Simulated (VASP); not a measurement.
# MgAu (Pm-3m) in VASP: single point with PBEsol

Aim: the single point of MgAu with PBEsol.

Program: VASP 6.6.1. These are calculated values, not measurements. Logs are shortened: lines on timing, memory, paths and dates and some standing lists are left out, and cuts for length are marked.

## Step 1: The cell of the first run

Symmetry: Pm-3m, No. 221, cubic system. The conventional cell has a = 3.259 Å, b = 3.259 Å, c = 3.259 Å, α = 90.00°, β = 90.00°, γ = 90.00°. Mg (site symmetry m-3m) has 8 Au at 2.82 Å and 6 Mg at 3.26 Å within 3.7 Å. Within 3.7 Å of Au (site symmetry m-3m) lie 8 Mg at 2.82 Å and 6 Au at 3.26 Å.

## Step 2: Single point, PBEsol

File INCAR:

```
PREC = Accurate ; ENCUT = 520
EDIFF = 1E-6 ; ISMEAR = -1
SIGMA = 0.1 ; LREAL = False
LASPH = True ; NELM = 80
ALGO = Normal ; ISIF = 2
LWAVE = False ; LCHARG = False
GGA = PS ; NBANDS = 14
```

File KPOINTS:

```
Automatic mesh
0
Gamma
  8 8 8
```

File POSCAR:

```
MgAu
1.0
    3.2590000000      0.0000000000      0.0000000000
    0.0000000000      3.2590000000      0.0000000000
    0.0000000000      0.0000000000      3.2590000000
Mg Au
1 1
Direct
    0.5000000000      0.5000000000      0.5000000000
    0.0000000000      0.0000000000      0.0000000000
```

Potentials or basis: VASP PAW PBE potentials, release 64 (Mg, Au).

Launch:

```
> cat potpaw_PBE.64/Mg/POTCAR potpaw_PBE.64/Au/POTCAR > POTCAR
> mpirun -np 1 vasp_std > vasp.out
```

OUTCAR:

```text
PREC = Accurate
   ENCUT = 520
   EDIFF = 1E-6
   ISMEAR = -1
   LREAL = False
   LASPH = True
   NELM = 80
   ISIF = 2
   GGA = PS

 ion  position               nearest neighbor table
   1  0.500  0.500  0.500-   2 2.82   2 2.82   2 2.82   2 2.82   2 2.82   2 2.82   2 2.82   2 2.82

   2  0.000  0.000  0.000-   1 2.82   1 2.82   1 2.82   1 2.82   1 2.82   1 2.82   1 2.82   1 2.82

  LATTYP: Found a simple cubic cell.
 ALAT       =     3.2590000000

  Lattice vectors:

 A1 = (   3.2590000000,   0.0000000000,   0.0000000000)
 A2 = (   0.0000000000,   3.2590000000,   0.0000000000)
 A3 = (   0.0000000000,   0.0000000000,   3.2590000000)

Analysis of symmetry for initial positions (statically):
=====================================================================
 Subroutine PRICEL returns:
 Original cell was already a primitive cell.

 Routine SETGRP: Setting up the symmetry group for a
 simple cubic supercell.

 Subroutine GETGRP returns: Found 48 space group operations
 (whereof 48 operations were pure point group operations)
 out of a pool of 48 trial point group operations.

The static configuration has the point symmetry O_h .

Analysis of symmetry for dynamics (positions and initial velocities):
=====================================================================
 Subroutine PRICEL returns:
 Original cell was already a primitive cell.

 Routine SETGRP: Setting up the symmetry group for a
 simple cubic supercell.

 Subroutine GETGRP returns: Found 48 space group operations
 (whereof 48 operations were pure point group operations)
 out of a pool of 48 trial point group operations.

The dynamic configuration has the point symmetry O_h .

 Subroutine INISYM returns: Found 48 space group operations
 (whereof 48 operations are pure point group operations),
 and found     1 'primitive' translations

----------------------------------------------------------------------------------------

                                     Primitive cell

  volume of cell :      34.6141

  direct lattice vectors                    reciprocal lattice vectors
     3.259000000  0.000000000  0.000000000     0.306842590  0.000000000  0.000000000
     0.000000000  3.259000000  0.000000000     0.000000000  0.306842590  0.000000000
     0.000000000  0.000000000  3.259000000     0.000000000  0.000000000  0.306842590

  length of vectors
     3.259000000  3.259000000  3.259000000     0.306842590  0.306842590  0.306842590

  position of ions in fractional coordinates (direct lattice)
     0.500000000  0.500000000  0.500000000
     0.000000000  0.000000000  0.000000000

  ion indices of the primitive-cell ions
   primitive index   ion index
                 1           1
                 2           2

----------------------------------------------------------------------------------------

 KPOINTS: Automatic mesh

Automatic generation of k-mesh.
 Grid dimensions read from file:
 generate k-points for:    8    8    8

 Generating k-lattice:

  Cartesian coordinates                     Fractional coordinates (reciprocal lattice)
     0.038355324  0.000000000  0.000000000     0.125000000  0.000000000  0.000000000
     0.000000000  0.038355324  0.000000000     0.000000000  0.125000000  0.000000000
     0.000000000  0.000000000  0.038355324     0.000000000  0.000000000  0.125000000

  Length of vectors
     0.038355324  0.038355324  0.038355324

  Shift w.r.t. Gamma in fractional coordinates (k-lattice)
     0.000000000  0.000000000  0.000000000

 Subroutine IBZKPT returns following result:
 ===========================================

 Found     35 irreducible k-points:

 Following reciprocal coordinates:
            Coordinates               Weight
  0.000000  0.000000  0.000000      1.000000
  0.125000  0.000000  0.000000      6.000000
  0.250000  0.000000  0.000000      6.000000
  0.375000  0.000000  0.000000      6.000000
  0.500000  0.000000  0.000000      3.000000
  0.125000  0.125000  0.000000     12.000000
[... 16 lines left out ...]
  0.375000  0.375000  0.125000     24.000000
  0.500000  0.375000  0.125000     24.000000
 [... further k-points ...]
   k-points           NKPTS =     35   k-points in BZ     NKDIM =     35   number of bands    NBANDS=     14
   number of dos      NEDOS =    301   number of ions     NIONS =      2
   total plane-waves  NPLWV =  13824
   dimension x,y,z NGX =    24 NGY =   24 NGZ =   24
   dimension x,y,z NGXF=    48 NGYF=   48 NGZF=   48
   ions per type =               1   1
   NGX,Y,Z   is equivalent  to a cutoff of  12.24, 12.24, 12.24 a.u.
   NGXF,Y,Z  is equivalent  to a cutoff of  24.49, 24.49, 24.49 a.u.
 SYSTEM =  unknown system
   PREC   = accura    normal or accurate (medium, high low for compatibility)
   ISTART =      0    job   : 0-new  1-cont  2-samecut
   ICHARG =      2    charge: 1-file 2-atom 10-const
   ISPIN  =      1    spin polarized calculation?
   LNONCOLLINEAR =      F non collinear calculations
   LSORBIT =      F    spin-orbit coupling
   LASPH  =      T    aspherical Exc in radial PAW
   ENCUT  =  520.0 eV  38.22 Ry    6.18 a.u.   6.06  6.06  6.06*2*pi/ulx,y,z
   NELM   =     80;   NELMIN=  2; NELMDL= -5     # of ELM steps
   EDIFF  = 0.1E-05   stopping-criterion for ELM
   LREAL  =      F    real-space projection
   EDIFFG = 0.1E-04   stopping-criterion for IOM
   NSW    =      0    number of steps for IOM
   IBRION =     -1    ionic relax: 0-MD 1-quasi-New 2-CG
   NFREE  =      0    steps in history (QN), initial steepest desc. (CG)
   ISIF   =      2    stress and relaxation
   ISYM   =      2    0-nonsym 1-usesym 2-fastsym
   POTIM  = 0.5000    time-step for ionic-motion
   TEBEG  =    0.0;   TEEND  =   0.0 temperature during run
   PSTRESS=    0.0 pullay stress
   NELECT =      13.0000    total number of electrons
   NUPDOWN=      -1.0000    fix difference up-down
   EMIN   =  10.00;   EMAX   =-10.00  energy-range for DOS
   EFERMI =   0.00;   METHOD = LEGACY
   ISMEAR =    -1;   SIGMA  =   0.10  broadening in eV -4-tet -1-fermi 0-gaus
   EFERMI_NEDOS =   21; number of points for ismear=-14 and -15
   IALGO  =     38    algorithm
   IMIX   =      4    mixing-type and parameters
     AMIX     =   0.40;   BMIX     =  1.00
     AMIX_MAG =   1.60;   BMIX_MAG =  1.00
  volume/ion in A,a.u.               =      17.31       116.79
  Fermi-wavevector in a.u.,A,eV,Ry     =   1.181150  2.232049 18.981685  1.395114
  Thomas-Fermi vector in A             =   2.317429
   LORBIT       =      0    0 simple, 1 ext, 2 COOP (PROOUT), +10 PAW based schemes
   GGA     = PS    functional components
   LHFCALC =     F    Hartree Fock is set to
   AEXX    =    0.0000 exact exchange contribution
   IVDW    =     0    specifies the selected vdW correction
   LEPSILON=     F    determine dielectric tensor
   LRPA    =     F    only Hartree local field effects (RPA)
 non-spin polarized calculation
  energy-cutoff  :      520.00
  volume of cell :       34.61
 maximum number of plane-waves:       952
   NGX = 13   NGY = 13   NGZ = 13

 number of electron      12.9999996 magnetization

 Free energy of the ion-electron system (eV)
  ---------------------------------------------------
  ext. energy  EPLUGINS =         0.00000000
  ---------------------------------------------------
  free energy    TOTEN  =        -6.86048978 eV

  energy without entropy =       -6.83488127  energy(sigma->0) =       -6.84768553

 E-fermi :   6.5913     XC(G=0): -11.1209

 val. band max:        6.5562638472   @ k =   0.3750   0.2500   0.1250
 cond. band min:       6.8824005291   @ k =   0.3750   0.3750   0.1250
 fundamental gap:      0.3261366819
 Fermi energy:         6.5912792154

 k-point     1 :       0.0000    0.0000    0.0000
  band No.  band energies     occupation
      1      -2.4154      2.00000
      2       0.9398      2.00000
      3       0.9398      2.00000
      4       2.7160      2.00000
      5       2.7160      2.00000
      6       2.7160      2.00000
      7      12.1529      0.00000
      8      12.1529      0.00000
      9      12.1529      0.00000
     10      15.6647      0.00000
     11      15.6647      0.00000
     12      16.9638      0.00000
     13      24.2071      0.00000
     14      24.2071      0.00000

 k-point     2 :       0.1250    0.0000    0.0000
  band No.  band energies     occupation
      1      -2.1668      2.00000
      2       0.9800      2.00000
      3       1.0576      2.00000
      4       2.6016      2.00000
      5       2.6016      2.00000
      6       2.7290      2.00000
      7      10.3798      0.00000
      8      12.4904      0.00000
      9      12.4904      0.00000
     10      15.4451      0.00000
     11      16.3364      0.00000
     12      18.5032      0.00000
     13      23.2349      0.00000
     14      23.2349      0.00000

 k-point     3 :       0.2500    0.0000    0.0000
  band No.  band energies     occupation
      1      -1.4787      2.00000
      2       1.0796      2.00000
      3       1.3900      2.00000
      4       2.3435      2.00000
      5       2.3435      2.00000
      6       2.7606      2.00000
      7       7.7696      0.00002
      8      13.3904      0.00000
      9      13.3904      0.00000
     10      14.9266      0.00000
     11      16.8285      0.00000
     12      21.2833      0.00000
     13      21.2833      0.00000
     14      21.7450      0.00000
[... 324 lines left out ...]
 k-point    23 :       0.3750    0.3750    0.1250
  band No.  band energies     occupation
      1       0.5907      2.00000
      2       1.1765      2.00000
      3       1.9340      2.00000
      4       1.9445      2.00000
      5       2.7825      2.00000
      6       3.3547      2.00000
      7       6.8824      0.10320
      8       8.2459      0.00000
      9      12.2556      0.00000
     10      14.8878      0.00000
     11      17.7482      0.00000
     12      17.9471      0.00000
     13      19.9981      0.00000
     14      22.8345      0.00000

 k-point    24 :       0.5000    0.3750    0.1250
  band No.  band energies     occupation
      1       0.5573      2.00000
      2       1.2580      2.00000
      3       1.8293      2.00000
      4       1.9627      2.00000
      5       2.9437      2.00000
      6       4.6978      2.00000
      7       5.4287      1.99998
      8       8.3364      0.00000
      9      11.4398      0.00000
     10      16.1295      0.00000
     11      16.3210      0.00000
     12      18.4471      0.00000
     13      19.8657      0.00000
     14      22.3057      0.00000

 [... further k-points ...]

------------------------ aborting loop because EDIFF is reached ----------------------------------------

  FORCE on cell =-STRESS in cart. coord.  units (eV):
  Direction    XX          YY          ZZ          XY          YZ          ZX
  --------------------------------------------------------------------------------------
  -------------------------------------------------------------------------------------
  Total        0.0114202      0.0114202      0.0114202      0.0000000      0.0000000     -0.0000000
  in kB        0.5286029      0.5286029      0.5286029      0.0000000      0.0000000     -0.0000000
  external PRESSURE =       0.5286029 kB  Pullay stress =       0.0000000 kB

 VOLUME and BASIS-vectors are now :
 -----------------------------------------------------------------------------
  energy-cutoff  :      520.00
  volume of cell :       34.61
      direct lattice vectors                 reciprocal lattice vectors
     3.259000000  0.000000000  0.000000000     0.306842590  0.000000000  0.000000000
     0.000000000  3.259000000  0.000000000     0.000000000  0.306842590  0.000000000
     0.000000000  0.000000000  3.259000000     0.000000000  0.000000000  0.306842590

 POSITION                                       TOTAL-FORCE (eV/Angst)
 -----------------------------------------------------------------------------------
      1.62950      1.62950      1.62950         0.000000      0.000000      0.000000
      0.00000      0.00000      0.00000         0.000000      0.000000      0.000000
 -----------------------------------------------------------------------------------
    total drift:                                0.000000      0.000000      0.000000

  FREE ENERGIE OF THE ION-ELECTRON SYSTEM (eV)
  ---------------------------------------------------
  free  energy   TOTEN  =        -6.8604897828 eV

  energy  without entropy=       -6.8348812750  energy(sigma->0) =       -6.84768553
```

Wall time 14 s (1 thread of Intel Xeon 8259CL, shared host); peak memory 0.15 GiB.

Results:

* Free energy: -6.8605 eV
* Pressure: 0.1 GPa

Levels at points of the mesh, in eV from the Fermi level:
| k point | band 2 | band 3 | band 4 | band 5 | band 6 | band 7 | band 8 | band 9 | band 10 | band 11 |
| --- | --- | --- | --- | --- | --- | --- | --- | --- | --- | --- |
| (0.00, 0.00, 0.00) | -5.65 | -5.65 | -3.88 | -3.88 | -3.88 | 5.56 | 5.56 | 5.56 | 9.07 | 9.07 |
| (0.50, 0.00, 0.00) | -5.36 | -4.58 | -4.58 | -4.13 | -3.79 | -2.39 | 7.63 | 8.69 | 8.69 | 11.93 |
| (0.50, 0.50, 0.00) | -5.51 | -4.47 | -4.47 | -3.14 | -1.19 | -1.19 | -0.45 | 4.15 | 11.66 | 12.41 |
| (0.50, 0.50, 0.50) | -5.75 | -5.75 | -3.10 | -3.10 | 2.11 | 2.11 | 2.11 | 2.69 | 5.01 | 6.23 |

Caveat: the PAW data sets were made with another functional, which shifts forces and pressure a little; spin-orbit coupling is left out, which moves the levels of the heavy elements.
